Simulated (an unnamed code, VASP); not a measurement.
# BaF2 (Frankdicksonite) in two plane-wave programs, part 2 of 2

Aim: how closely do two programs agree when they are given the same cell, functional and k mesh?

VASP 6.6.1 and the unnamed code.

So far. Step 4 (Comparison): A further unnamed-code single point at VASP's end cell gives -0.91 GPa where VASP has -0.03 GPa.

## (5) the unnamed code: relaxation of cell and atoms, RPBE

Level of this step: the unnamed code beside VASP: Kohn-Sham DFT, plane waves, RPBE (unnamed code).

The relaxed volume is the usual yardstick between codes: its relative difference is about their pressure difference at one cell divided by the bulk modulus. The cell compared in this pair holds 65.15 Å³, against 61.37 Å³ for the pair before.

The cell comes out of the VASP series on this material, whose earlier steps may have relaxed, scaled or displaced it; both programs get it as it stands.

Contents of input.yaml:

```yaml
crystal:
  lattice:
    - [0.0, 3.1936720348, 3.1936720348]
    - [3.1936720348, 0.0, 3.1936720348]
    - [3.1936720348, 3.1936720348, 0.0]
  atoms:
    - { symbol: Ba, position: [0.0, 0.0, 0.0] }
    - { symbol: F, position: [0.75, 0.75, 0.75] }
    - { symbol: F, position: [0.25, 0.25, 0.25] }
hamiltonian:
  xc: rpbe
  pseudopotentials: { kind: paw }
kpoints:
  mp_grid: { grid: [6, 6, 6] }
scf:
  occupations: { method: gaussian, width: 0.03 }
relax:
  f_tol: 0.01
  max_steps: 60
  cell: { stress_tol: 0.05 }
output:
  forces: true
  stress: true
```

Launch:

```bash
$ dft run input.yaml --threads 4 --pin off --max-ram 9216MiB --backend cpu --events-out ev --progress --plain --runs-dir out
```

Numbers of over 12 decimals in the logs are rounded to 6 here.

Log:

```text
[...]
Crystal: 3 atoms, lattice volume = 65.148 Å³
Basis set: ecut = 420 eV, 1243 PW (Γ), exchange–correlation on 64×64×64 points (8 copies of the dense FFT grid, shifted against one another)
Bands: 16, of which v1, the nominal top of the filled ones, is band 12 counted from 1 (11 counted from 0)
Symmetry: 48 space group operations
[...]
k-points: 16 of 216
[...]
-0.000000       0.000000      -0.007186
  P = ⅓ Tr σ = -0.0072 GPa (-0.072 kbar)
--- Relaxed structure (4 steps of the walk, 3 accepted, 2 SCFs on fresh bases) ---
[...]
cell:  # Å, volume = 64.2640 Å³
    - [0, 3.179161, 3.179161]
    - [3.179161, 0, 3.179161]
    - [3.179161, 3.179161, 0]
  atoms:
    - { symbol: Ba, position: [0, 0, 0] }
    - { symbol: F, position: [0.750000, 0.750000, 0.750000] }
    - { symbol: F, position: [0.250000, 0.250000, 0.250000] }
[key lines of the parts left out:]
SCF converged after 5 iterations
Free energy (F): -7586.175193 eV
Fermi energy:    6.046718 eV
```

Run time: 1.9 s. Hardware: 4 threads of Arm Neoverse V2, shared host; peak memory 0.39 GiB.

## (6) VASP: relaxation of cell and atoms, RPBE

The same cell, functional, mesh and smearing now go to VASP, with its own data sets and cutoff.

Contents of INCAR:

```
SYSTEM = BaF2
PREC = Accurate
ENCUT = 520
EDIFF = 1E-06
NELM = 100
ISMEAR = 0
SIGMA = 0.03
LREAL = .FALSE.
ALGO = Normal
GGA = RP
NBANDS = 18
LORBIT = 11
LWAVE = .FALSE.
LCHARG = .FALSE.
KPAR = 4
IBRION = 2
NSW = 50
ISIF = 3
EDIFFG = -0.006
```

Contents of POSCAR:

```
BaF2
1.0
    0.0000000000      3.1936720348      3.1936720348
    3.1936720348      0.0000000000      3.1936720348
    3.1936720348      3.1936720348      0.0000000000
Ba F
1 2
Direct
    0.0000000000      0.0000000000      0.0000000000
    0.7500000000      0.7500000000      0.7500000000
    0.2500000000      0.2500000000      0.2500000000
```

Contents of KPOINTS:

```
Automatic mesh
0
Gamma
6 6 6
0 0 0
```

The projector-augmented-wave data sets are Ba_sv and F (PBE family, release 64).

Launch:

```bash
$ mpirun -np 4 vasp_std
```

Log:

```text
[banner, memory and clock lines left out]
running    4 mpi-ranks, on    1 nodes
[...]
|                                                                             |
|               ----> ADVICE to this user running VASP <----                  |
|                                                                             |
|     You enforced a specific xc type in the INCAR file but a different       |
|     [... a line on the potential file left out ...]
|     I HOPE YOU KNOW WHAT YOU ARE DOING!                                     |
|                                                                             |

 LDA part: xc-table for (Slater+PW92), standard interpolation
 POSCAR, INCAR and KPOINTS ok, starting setup
[...]
entering main loop
       N       E                     dE             d eps       ncg     rms          rms(c)
DAV:   1     0.157627953117E+03    0.15763E+03   -0.13099E+04   584   0.124E+03
DAV:   2    -0.104452659929E+02   -0.16807E+03   -0.16262E+03   732   0.268E+02
DAV:   3    -0.180554576624E+02   -0.76102E+01   -0.75903E+01   714   0.612E+01
DAV:   4    -0.181948282378E+02   -0.13937E+00   -0.13929E+00   800   0.726E+00
[...]
DAV:  11    -0.164020634742E+02   -0.99303E-05   -0.18144E-04   772   0.112E-01    0.172E-02
DAV:  12    -0.164020761727E+02   -0.12698E-04   -0.70794E-05   590   0.849E-02    0.504E-03
DAV:  13    -0.164020761632E+02    0.94176E-08   -0.29190E-06   572   0.128E-02
   1 F= -.16402076E+02 E0= -.16402076E+02  d E =-.164021E+02
[...]
N       E                     dE             d eps       ncg     rms          rms(c)
DAV:   1    -0.164031174267E+02   -0.10413E-02   -0.20282E-02   584   0.117E+00    0.248E-01
DAV:   2    -0.164022124139E+02    0.90501E-03   -0.46336E-03   608   0.473E-01    0.423E-02
DAV:   3    -0.164021469925E+02    0.65421E-04   -0.14173E-04   634   0.953E-02    0.238E-02
DAV:   4    -0.164021276041E+02    0.19388E-04   -0.84600E-05   796   0.550E-02    0.663E-03
DAV:   5    -0.164021271453E+02    0.45878E-06   -0.13930E-06   576   0.966E-03
   2 F= -.16402127E+02 E0= -.16402127E+02  d E =-.509821E-04
 trial-energy change:   -0.000051  1 .order   -0.000054   -0.000089   -0.000019
 step:   1.2729(harm=  1.2729)  dis= 0.00000  next Energy=   -16.402133 (dE=-0.569E-04)
 reached required accuracy - stopping structural energy minimisation
```

Hardware: 4 MPI ranks of AMD EPYC 7R43 (Zen 3), shared host.

Parts of OUTCAR (step 6):

```text
  Total        0.0092311      0.0092311      0.0092311      0.0000000     -0.0000000      0.0000000
  in kB        0.2265484      0.2265484      0.2265484      0.0000000     -0.0000000      0.0000000
  external PRESSURE =       0.2265484 kB  Pullay stress =       0.0000000 kB

 POSITION                                       TOTAL-FORCE (eV/Angst)
 -----------------------------------------------------------------------------------
     -0.00000      3.19588      3.19588        -0.000000      0.000000      0.000000
      4.79383      4.79383      4.79383        -0.000000     -0.000000     -0.000000
      1.59794      1.59794      1.59794         0.000000      0.000000     -0.000000
 -----------------------------------------------------------------------------------
    total drift:                                0.000000      0.000000      0.000000

  FREE ENERGIE OF THE ION-ELECTRON SYSTEM (eV)
  ---------------------------------------------------
  free  energy   TOTEN  =       -16.4021271453 eV

  energy  without entropy=      -16.4021271453  energy(sigma->0) =      -16.40212715

[... 2 parts as in an earlier step ...]

[... 2 further parts left out ...]
[key lines of the parts left out:]
E-fermi :  -2.0194
```

## (7) Side by side

What differs besides the data sets and the points named for the pairs above, as far as they apply: the unnamed code makes its cores anew for this functional, VASP keeps those of its PBE data sets. Total energies have different zeros and are not compared.

The two programs side by side:

| quantity | unnamed code | VASP | difference |
| --- | --- | --- | --- |
| volume (Å³) | 64.26 | 65.28 | -1.56 % |
| edge a after relaxation, in the typed setting (Å) | 4.496 | 4.520 | -0.52 % |

The walks stopped with -0.01 GPa left in the unnamed code and 0.02 GPa in VASP; each walk ends within a tolerance, so the volume difference is uncertain by about these residues over the bulk modulus, most in soft cells.

A further unnamed-code single point at VASP's end cell gives -0.69 GPa where VASP has 0.02 GPa.

## (8) Outcome

```
difference in volume (relaxation of cell and atoms, PBE)  : -1.7 %
difference in volume (relaxation of cell and atoms, RPBE) : -1.6 %
```

In words: The difference in volume is -1.7 % (relaxation of cell and atoms, PBE), beyond the 1.2 % picked in this series as the mark of a large difference, as far as the stopping tolerances let one tell. A pressure difference of -0.88 GPa at VASP's end cell goes with -1.7 % of volume. A pressure difference of -0.72 GPa at VASP's end cell goes with -1.6 % of volume. Differences of this kind measure data sets and numerical settings, not the functional's error against experiment.

[Lines on the potential files, build, host, timing and source positions are cut from VASP's logs without a mark.]

[Logs are printed without paths, hosts, clocks, repeated set-up lines and the standing remarks that a program may print on its own settings, such as how far it seeks lower states.]

[Hosts, paths, dates, database ids (printed as entryN), source tags and the programs' standing remarks are cut or masked in the printed files.]
